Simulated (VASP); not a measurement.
# LaGa2: the relaxed cell at several levels, part 2 of 3

How close do the usual functionals, with and without dispersion, come to the cell of LaGa2? The start is a cell from a database of measured crystal structures.

VASP 6.6.1, plane waves and PAW; the level of theory is named at each step.

Still holding for the runs below: This run has no spin polarisation. Its electron count is odd, so without a moment it is a metal by construction. The k-mesh is coarse for a metal.

So far. Step 2 (Relaxation with PBEsol): It ends with forces that vanish by symmetry and a pressure of -0.04 GPa. The volume lies -2.6 % from that of the database's start, which holds the thermal and zero-point expansion of its experiment. The conventional cell has a = 4.271 and c = 4.385 Å.

### 3. Relaxation with LDA

This step: LDA; plane waves and PAW (La, Ga_d) (VASP 6.6.1).

LDA, the lowest rung, knows the local density alone.

File INCAR:

```
SYSTEM = LaGa2
PREC = Accurate
ENCUT = 520
EDIFF = 1E-06
NELM = 100
ISMEAR = -1
SIGMA = 0.05
LREAL = .FALSE.
ALGO = Normal
GGA = CA
NBANDS = 24
LASPH = .TRUE.
LORBIT = 11
LWAVE = .FALSE.
LCHARG = .FALSE.
KPAR = 2
IBRION = 2
NSW = 60
ISIF = 3
EDIFFG = -0.01
```

File POSCAR:

```
LaGa2
1.0
    4.3092000000      0.0000000000      0.0000000000
   -2.1546000000      3.7318766700      0.0000000000
    0.0000000000      0.0000000000      4.4251000000
La Ga
1 2
Direct
    0.0000000000      0.0000000000      0.0000000000
    0.6666666667      0.3333333333      0.5000000000
    0.3333333333      0.6666666667      0.5000000000
```

File KPOINTS:

```
Automatic mesh
0
Gamma
7 7 6
0 0 0
```

The projector-augmented-wave data sets are La and Ga_d (PBE family, release 64).

On the command line:

```console
$ mpirun -np 2 vasp_std
```

The log of the run:

```text
[banner, memory and clock lines left out]
running    2 mpi-ranks, on    1 nodes
 distrk:  each k-point on    1 cores,    2 groups
 distr:  one band on    1 cores,    1 groups

 POSCAR found type information on POSCAR LaGa
 POSCAR found :  2 types and       3 ions
 [... a notice as in an earlier step ...]

 LDA part: xc-table for (Slater(with rela. corr.)+CA(PZ))
 , standard interpolation
 POSCAR, INCAR and KPOINTS ok, starting setup
 FFT: planning ... GRIDC
 FFT: planning ... GRID_SOFT
 FFT: planning ... GRID
 WAVECAR not read
 entering main loop
       N       E                     dE             d eps       ncg     rms          rms(c)
DAV:   1     0.275928307319E+03    0.27593E+03   -0.16122E+04  1536   0.259E+03
DAV:   2     0.235728844534E+02   -0.25236E+03   -0.24570E+03  1904   0.420E+02
DAV:   3    -0.122503978701E+02   -0.35823E+02   -0.34879E+02  1928   0.166E+02
DAV:   4    -0.151149143997E+02   -0.28645E+01   -0.26796E+01  2832   0.368E+01
DAV:   5    -0.152466942481E+02   -0.13178E+00   -0.13147E+00  2216   0.690E+00    0.340E+00
DAV:   6    -0.150731213481E+02    0.17357E+00   -0.60670E-01  2504   0.101E+01    0.167E+00
DAV:   7    -0.150329307351E+02    0.40191E-01   -0.12545E-01  2312   0.318E+00    0.461E-01
DAV:   8    -0.150302446022E+02    0.26861E-02   -0.15208E-02  2368   0.127E+00    0.114E-01
DAV:   9    -0.150299613091E+02    0.28329E-03   -0.23951E-03  2520   0.413E-01    0.269E-02
DAV:  10    -0.150299530085E+02    0.83006E-05   -0.16441E-04  2256   0.149E-01    0.117E-02
DAV:  11    -0.150299561936E+02   -0.31850E-05   -0.45889E-05  2816   0.532E-02    0.684E-03
DAV:  12    -0.150299547773E+02    0.14163E-05   -0.94804E-06  2312   0.241E-02    0.361E-03
DAV:  13    -0.150299548243E+02   -0.47065E-07   -0.29116E-06  1432   0.169E-02
   1 F= -.15029955E+02 E0= -.15022368E+02  d E =-.150300E+02
 curvature:   0.00 expect dE= 0.000E+00 dE for cont linesearch  0.000E+00
 trial: gam= 0.00000 g(F)=  0.493E-44 g(S)=  0.160E+00 ort = 0.000E+00 (trialstep = 0.100E+01)
 search vector abs. value=  0.160E+00
 bond charge predicted
       N       E                     dE             d eps       ncg     rms          rms(c)
DAV:   1    -0.179783839144E+02   -0.29484E+01   -0.48548E+01  2240   0.830E+01    0.101E+01
DAV:   2    -0.156050474642E+02    0.23733E+01   -0.79824E+00  2008   0.470E+01    0.410E+00
DAV:   3    -0.151196080446E+02    0.48544E+00   -0.12515E+00  2344   0.940E+00    0.127E+00
DAV:   4    -0.150781301460E+02    0.41478E-01   -0.15230E-01  2600   0.289E+00    0.645E-01
DAV:   5    -0.150642645057E+02    0.13866E-01   -0.39289E-02  2520   0.175E+00    0.242E-01
DAV:   6    -0.150619978851E+02    0.22666E-02   -0.48166E-03  2432   0.888E-01    0.462E-02
DAV:   7    -0.150620626269E+02   -0.64742E-04   -0.67182E-04  2640   0.163E-01    0.422E-02
DAV:   8    -0.150620255492E+02    0.37078E-04   -0.29051E-04  2864   0.168E-01    0.509E-03
DAV:   9    -0.150620264691E+02   -0.91991E-06   -0.16450E-05  1976   0.323E-02    0.271E-03
DAV:  10    -0.150620265899E+02   -0.12084E-06   -0.10851E-06  1536   0.124E-02
   2 F= -.15062027E+02 E0= -.15053874E+02  d E =-.320718E-01
[... from here on, the cycles between the ionic steps are left out ...]
   3 F= -.15081969E+02 E0= -.15074153E+02  d E =-.520138E-01
   4 F= -.15081947E+02 E0= -.15074122E+02  d E =-.519921E-01
   5 F= -.15082008E+02 E0= -.15074190E+02  d E =-.615426E-04
   6 F= -.15082029E+02 E0= -.15074208E+02  d E =-.824957E-04
   7 F= -.15082030E+02 E0= -.15074209E+02  d E =-.830412E-04
   8 F= -.15082030E+02 E0= -.15074208E+02  d E =-.828114E-04
   9 F= -.15082030E+02 E0= -.15074209E+02  d E =-.831006E-04
 curvature:  -0.17 expect dE=-0.164E-04 dE for cont linesearch -0.722E-06
 ZBRENT: accuracy reached
 trial: gam= 0.17212 g(F)=  0.528E-47 g(S)=  0.971E-04 ort = 0.383E-04 (trialstep = 0.862E+00)
 search vector abs. value=  0.120E-03
 bond charge predicted
       N       E                     dE             d eps       ncg     rms          rms(c)
DAV:   1    -0.150825611755E+02   -0.53059E-03   -0.11570E-02  2280   0.157E+00    0.129E-01
DAV:   2    -0.150822304415E+02    0.33073E-03   -0.13134E-03  1832   0.543E-01    0.706E-02
DAV:   3    -0.150820933839E+02    0.13706E-03   -0.30640E-04  2528   0.183E-01    0.163E-02
DAV:   4    -0.150820907338E+02    0.26501E-05   -0.44247E-05  1984   0.634E-02    0.584E-03
DAV:   5    -0.150820905981E+02    0.13578E-06   -0.34297E-06  1920   0.210E-02
  10 F= -.15082091E+02 E0= -.15074249E+02  d E =-.605927E-04
 trial-energy change:   -0.000061  1 .order   -0.000053   -0.000089   -0.000016
 step:   0.9734(harm=  1.0532)  dis= 0.00000  next Energy=   -15.082092 (dE=-0.617E-04)
 reached required accuracy - stopping structural energy minimisation
```

The job ended after 2.1 min (2 MPI ranks of Intel Xeon Platinum 8375C at 2.90GHz (Ice Lake), shared host; peak memory 0.42 GiB).

Parts of OUTCAR (step 3):

```text
The static configuration has the point symmetry D_6h.

 Found     32 irreducible k-points:

   NELECT =      37.0000    total number of electrons

 E-fermi :   6.8110

 k-point     1 :       0.0000    0.0000    0.0000
  band No.  band energies     occupation
    ...
     15      -2.3669      2.00000
     16       6.1821      1.99999
     17       6.1821      1.99999
     18       6.5498      1.98930
     19       6.8569      0.57146
     20       7.4332      0.00001
     21       8.8879      0.00000
     22       8.8879      0.00000
     23       9.1505      0.00000
     24       9.1505      0.00000

 k-point     2 :       0.1429    0.0000    0.0000
  band No.  band energies     occupation
    ...
     15      -2.0844      2.00000
     16       4.7446      2.00000
     17       6.1852      1.99999
     18       6.6036      1.96890
     19       6.7139      1.74919
     20       8.3774      0.00000
     21       8.8669      0.00000
     22       8.8856      0.00000
     23       9.0608      0.00000
     24       9.1678      0.00000

  Total        0.0082349      0.0082349     -0.0106284      0.0000000     -0.0000000      0.0000000
  in kB        0.1959354      0.1959354     -0.2528863      0.0000000     -0.0000000      0.0000000
  external PRESSURE =       0.0463282 kB  Pullay stress =       0.0000000 kB

  energy-cutoff  :      520.00
  volume of cell :       67.34
      direct lattice vectors                 reciprocal lattice vectors
     4.226099345  0.000000000  0.000000000     0.236624821  0.136615404 -0.000000000
    -2.113049672  3.659909392 -0.000000000     0.000000000  0.273230808 -0.000000000
    -0.000000000  0.000000000  4.353560644     0.000000000  0.000000000  0.229697042

 POSITION                                       TOTAL-FORCE (eV/Angst)
 -----------------------------------------------------------------------------------
     -0.00000      0.00000     -0.00000        -0.000000     -0.000000      0.000000
      2.11305      1.21997      2.17678         0.000000     -0.000000      0.000000
     -0.00000      2.43994      2.17678        -0.000000      0.000000     -0.000000
 -----------------------------------------------------------------------------------
    total drift:                                0.000000      0.000000      0.000000

  FREE ENERGIE OF THE ION-ELECTRON SYSTEM (eV)
  ---------------------------------------------------
  free  energy   TOTEN  =       -15.0820905981 eV

  energy  without entropy=      -15.0664066182  energy(sigma->0) =      -15.07424861

 total charge
# of ion       s       p       d       f       tot
--------------------------------------------------
    1        2.044   5.623   0.759   0.094   8.520
    2        0.921   0.909   9.948   0.000  11.778
    3        0.921   0.909   9.948   0.000  11.778
--------------------------------------------------
tot          3.886   7.441  20.656   0.094  32.077

[... 8 parts as in an earlier step ...]

[... 5 further parts left out ...]
```

The PAW data sets were made with PBE, though LDA sets exist; this is a small mismatch.

The steps of the relaxation:

| step | energy less that of the first step (eV) | largest force (eV/Å) | pressure (GPa) | volume (Å³) |
| --- | --- | --- | --- | --- |
| 1 | 0.0000 | 0.0000 | -4.06 | 71.16 |
| 2 | -0.0321 | 0.0000 | 2.87 | 65.15 |
| 3 | -0.0520 | 0.0000 | -0.03 | 67.35 |
| 4 | -0.0520 | 0.0000 | 0.14 | 67.27 |
| 5 | -0.0521 | 0.0000 | -0.18 | 67.44 |
| 6 | -0.0521 | 0.0000 | -0.07 | 67.38 |
| 7 | -0.0521 | 0.0000 | -0.12 | 67.38 |
| 8 | -0.0521 | 0.0000 | -0.05 | 67.38 |
| 9 | -0.0521 | 0.0000 | -0.06 | 67.38 |
| 10 | -0.0521 | 0.0000 | 0.00 | 67.34 |

| conventional cell, symmetrised | before | after | change |
| --- | --- | --- | --- |
| a (Å) | 4.309 | 4.226 | -1.9 % |
| b (Å) | 4.309 | 4.226 | -1.9 % |
| c (Å) | 4.425 | 4.354 | -1.6 % |
| volume (Å³/atom) | 23.72 | 22.45 | -5.4 % |

Final coordinates:

```
La Ga
1.0
     4.22610    0.00000    0.00000
    -2.11305    3.65991    0.00000
     0.00000    0.00000    4.35356
La Ga
1 2
Direct
  0.00000 0.00000 0.00000
  0.66667 0.33333 0.50000
  0.33333 0.66667 0.50000
```

This step gave:

```
free energy (TOTEN)             : -15.08 eV
energy at zero smearing         : -15.07 eV
Fermi energy                    : 6.811 eV
pressure                        : 0.004633 GPa
SCF cycles over all ionic steps : 65
```

It ends at 22.45 Å³/atom, -5.4 % from the start, with 0.00 GPa left. The conventional cell has a = 4.226 and c = 4.354 Å.

### 4. Relaxation with PBE

This step: PBE; plane waves and PAW (La, Ga_d) (VASP 6.6.1).

PBE, the usual starting point, adds the gradient of the density.

INCAR, as its differences from that of step 3:

```diff
@@ -9,3 +9,3 @@
 ALGO = Normal
-GGA = CA
+GGA = PE
 NBANDS = 24
```

POSCAR is that of step 3.

KPOINTS is that of step 3.

On the command line:

```console
$ mpirun -np 2 vasp_std
```

The log of the run:

```text
[banner, memory and clock lines left out]
running    2 mpi-ranks, on    1 nodes
[...]
LDA part: xc-table for (Slater+PW92), standard interpolation
 POSCAR, INCAR and KPOINTS ok, starting setup
[...]
entering main loop
       N       E                     dE             d eps       ncg     rms          rms(c)
DAV:   1     0.278214507163E+03    0.27821E+03   -0.16168E+04  1536   0.259E+03
DAV:   2     0.251813395283E+02   -0.25303E+03   -0.24636E+03  1936   0.422E+02
DAV:   3    -0.973386383434E+01   -0.34915E+02   -0.34093E+02  1904   0.165E+02
DAV:   4    -0.127649041275E+02   -0.30310E+01   -0.28525E+01  2880   0.366E+01
[...]
DAV:  11    -0.128149224355E+02    0.76909E-05   -0.12825E-04  2784   0.831E-02    0.103E-02
DAV:  12    -0.128149218550E+02    0.58048E-06   -0.10944E-05  2088   0.256E-02    0.322E-03
DAV:  13    -0.128149217573E+02    0.97724E-07   -0.21930E-06  1560   0.149E-02
   1 F= -.12814922E+02 E0= -.12807509E+02  d E =-.128149E+02
[... from here on, the cycles between the ionic steps are left out ...]
   2 F= -.12818421E+02 E0= -.12810956E+02  d E =-.349949E-02
   3 F= -.12819701E+02 E0= -.12812257E+02  d E =-.477955E-02
   4 F= -.12819699E+02 E0= -.12812255E+02  d E =-.477715E-02
   5 F= -.12819814E+02 E0= -.12812397E+02  d E =-.115433E-03
   6 F= -.12819925E+02 E0= -.12812524E+02  d E =-.226064E-03
[...]
reached required accuracy - stopping structural energy minimisation
```

Wall time 1.7 min (2 MPI ranks); peak memory 0.44 GiB; 3.4 min of CPU time.

Parts of OUTCAR (step 4):

```text
  Total       -0.0092758     -0.0092758      0.0067421      0.0000000      0.0000000      0.0000000
  in kB       -0.2051218     -0.2051218      0.1490915      0.0000000      0.0000000      0.0000000
  external PRESSURE =      -0.0870507 kB  Pullay stress =       0.0000000 kB

 POSITION                                       TOTAL-FORCE (eV/Angst)
 -----------------------------------------------------------------------------------
      0.00000      0.00000      0.00000         0.000000     -0.000000      0.000000
      2.16567      1.25035      2.22969         0.000000     -0.000000      0.000000
     -0.00000      2.50070      2.22969        -0.000000      0.000000      0.000000
 -----------------------------------------------------------------------------------
    total drift:                               -0.000000      0.000000      0.000000

  FREE ENERGIE OF THE ION-ELECTRON SYSTEM (eV)
  ---------------------------------------------------
  free  energy   TOTEN  =       -12.8199249698 eV

  energy  without entropy=      -12.8051235004  energy(sigma->0) =      -12.81252424

[... 2 parts as in an earlier step ...]

[... 2 further parts left out ...]
[key lines of the parts left out:]
E-fermi :   6.4787
```

Relaxation path:

| step | energy less that of the first step (eV) | largest force (eV/Å) | pressure (GPa) | volume (Å³) |
| --- | --- | --- | --- | --- |
| 1 | 0.0000 | 0.0000 | 1.25 | 71.16 |
| 2 | -0.0035 | 0.0000 | -0.60 | 73.08 |
| 3 | -0.0048 | 0.0000 | 0.00 | 72.41 |
| 4 | -0.0048 | 0.0000 | 0.12 | 72.39 |
| 5 | -0.0049 | 0.0000 | 0.00 | 72.43 |
| 6 | -0.0050 | 0.0000 | -0.01 | 72.45 |

| conventional cell, symmetrised | before | after | change |
| --- | --- | --- | --- |
| a (Å) | 4.309 | 4.331 | +0.5 % |
| b (Å) | 4.309 | 4.331 | +0.5 % |
| c (Å) | 4.425 | 4.459 | +0.8 % |
| volume (Å³/atom) | 23.72 | 24.15 | +1.8 % |

Final coordinates:

```xyz
3
Lattice="4.3313 0.0000 0.0000 -2.1657 3.7511 0.0000 0.0000 0.0000 4.4594" Properties=species:S:1:pos:R:3 pbc="T T T"
La    0.0000    0.0000    0.0000
Ga    2.1657    1.2504    2.2297
Ga    0.0000    2.5007    2.2297
```

It ends at 24.15 Å³/atom, +1.8 % from the start, with -0.01 GPa left. The conventional cell has a = 4.331 and c = 4.459 Å.

### 5. Relaxation with r2SCAN

This step: r2SCAN; plane waves and PAW (La, Ga_d) (VASP 6.6.1).

r2SCAN adds the kinetic-energy density, costs more than a GGA and is run with LASPH.

INCAR, as its differences from that of step 4:

```diff
@@ -9,5 +9,5 @@
 ALGO = Normal
-GGA = PE
+METAGGA = R2SCAN
+LASPH = .TRUE.
 NBANDS = 24
-LASPH = .TRUE.
 LORBIT = 11
```

POSCAR is that of step 4.

KPOINTS is that of step 4.

On the command line:

```console
$ mpirun -np 2 vasp_std
```

The log of the run:

```text
[banner, memory and clock lines left out]
running    2 mpi-ranks, on    1 nodes
[...]
[... a notice as in an earlier step ...]

 LDA part: xc-table for (None), standard interpolation
 POSCAR, INCAR and KPOINTS ok, starting setup
[...]
entering main loop
       N       E                     dE             d eps       ncg     rms          rms(c)
DAV:   1     0.242277801297E+03    0.24228E+03   -0.16709E+04  1536   0.267E+03
DAV:   2    -0.208742497401E+02   -0.26315E+03   -0.25657E+03  1968   0.444E+02
DAV:   3    -0.580422726833E+02   -0.37168E+02   -0.35905E+02  2112   0.173E+02
DAV:   4    -0.604811124095E+02   -0.24388E+01   -0.23803E+01  2792   0.363E+01
[...]
DAV:  63    -0.551037885449E+02    0.10089E-05   -0.98926E-07  1832   0.559E-03    0.507E-03
DAV:  64    -0.551037875263E+02    0.10186E-05   -0.20122E-06  2120   0.731E-03    0.362E-03
DAV:  65    -0.551037870955E+02    0.43082E-06   -0.65127E-07  1304   0.484E-03
   1 F= -.55103787E+02 E0= -.55097102E+02  d E =-.551038E+02
[... from here on, the cycles between the ionic steps are left out ...]
   2 F= -.55108769E+02 E0= -.55102177E+02  d E =-.498197E-02
   3 F= -.55109172E+02 E0= -.55102621E+02  d E =-.538525E-02
   4 F= -.55109172E+02 E0= -.55102624E+02  d E =-.538524E-02
   5 F= -.55109260E+02 E0= -.55102734E+02  d E =-.873972E-04
   6 F= -.55109325E+02 E0= -.55102790E+02  d E =-.152946E-03
[...]
reached required accuracy - stopping structural energy minimisation
```

The job ended after 12 min (2 MPI ranks; peak memory 0.49 GiB; 23 min of CPU time).

Parts of OUTCAR (step 5):

```text
  Total        0.0023368      0.0023368     -0.0156894      0.0000000      0.0000000      0.0000000
  in kB        0.0522376      0.0522376     -0.3507254      0.0000000      0.0000000      0.0000000
  external PRESSURE =      -0.0820834 kB  Pullay stress =       0.0000000 kB

 POSITION                                       TOTAL-FORCE (eV/Angst)
 -----------------------------------------------------------------------------------
      0.00000      0.00000      0.00000        -0.000000      0.000000      0.000000
      2.14613      1.23907      2.24604        -0.000000      0.000000      0.000000
     -0.00000      2.47814      2.24604         0.000000     -0.000000     -0.000000
 -----------------------------------------------------------------------------------
    total drift:                               -0.000000      0.000000     -0.000000

  FREE ENERGIE OF THE ION-ELECTRON SYSTEM (eV)
  ---------------------------------------------------
  free  energy   TOTEN  =       -55.1093252817 eV

  energy  without entropy=      -55.0962548235  energy(sigma->0) =      -55.10279005

[... 2 parts as in an earlier step ...]

[... 2 further parts left out ...]
[key lines of the parts left out:]
E-fermi :   6.6177
```

[end of part 2 of 3]

[Lines on the potential files, build, host, timing and source positions are cut from VASP's logs without a mark.]

[Logs are printed without paths, hosts, clocks, repeated set-up lines and the standing remarks that a program may print on its own settings, such as how far it seeks lower states.]

[Hosts, paths, dates, database ids (printed as entryN), source tags and the programs' standing remarks are cut or masked in the printed files.]

[A measured line is paired with the nearest computed mode of its activity, which favours agreement.]

[In band tables of VASP the shares of atoms and orbitals are scaled to a sum of 1 inside the atoms' spheres.]
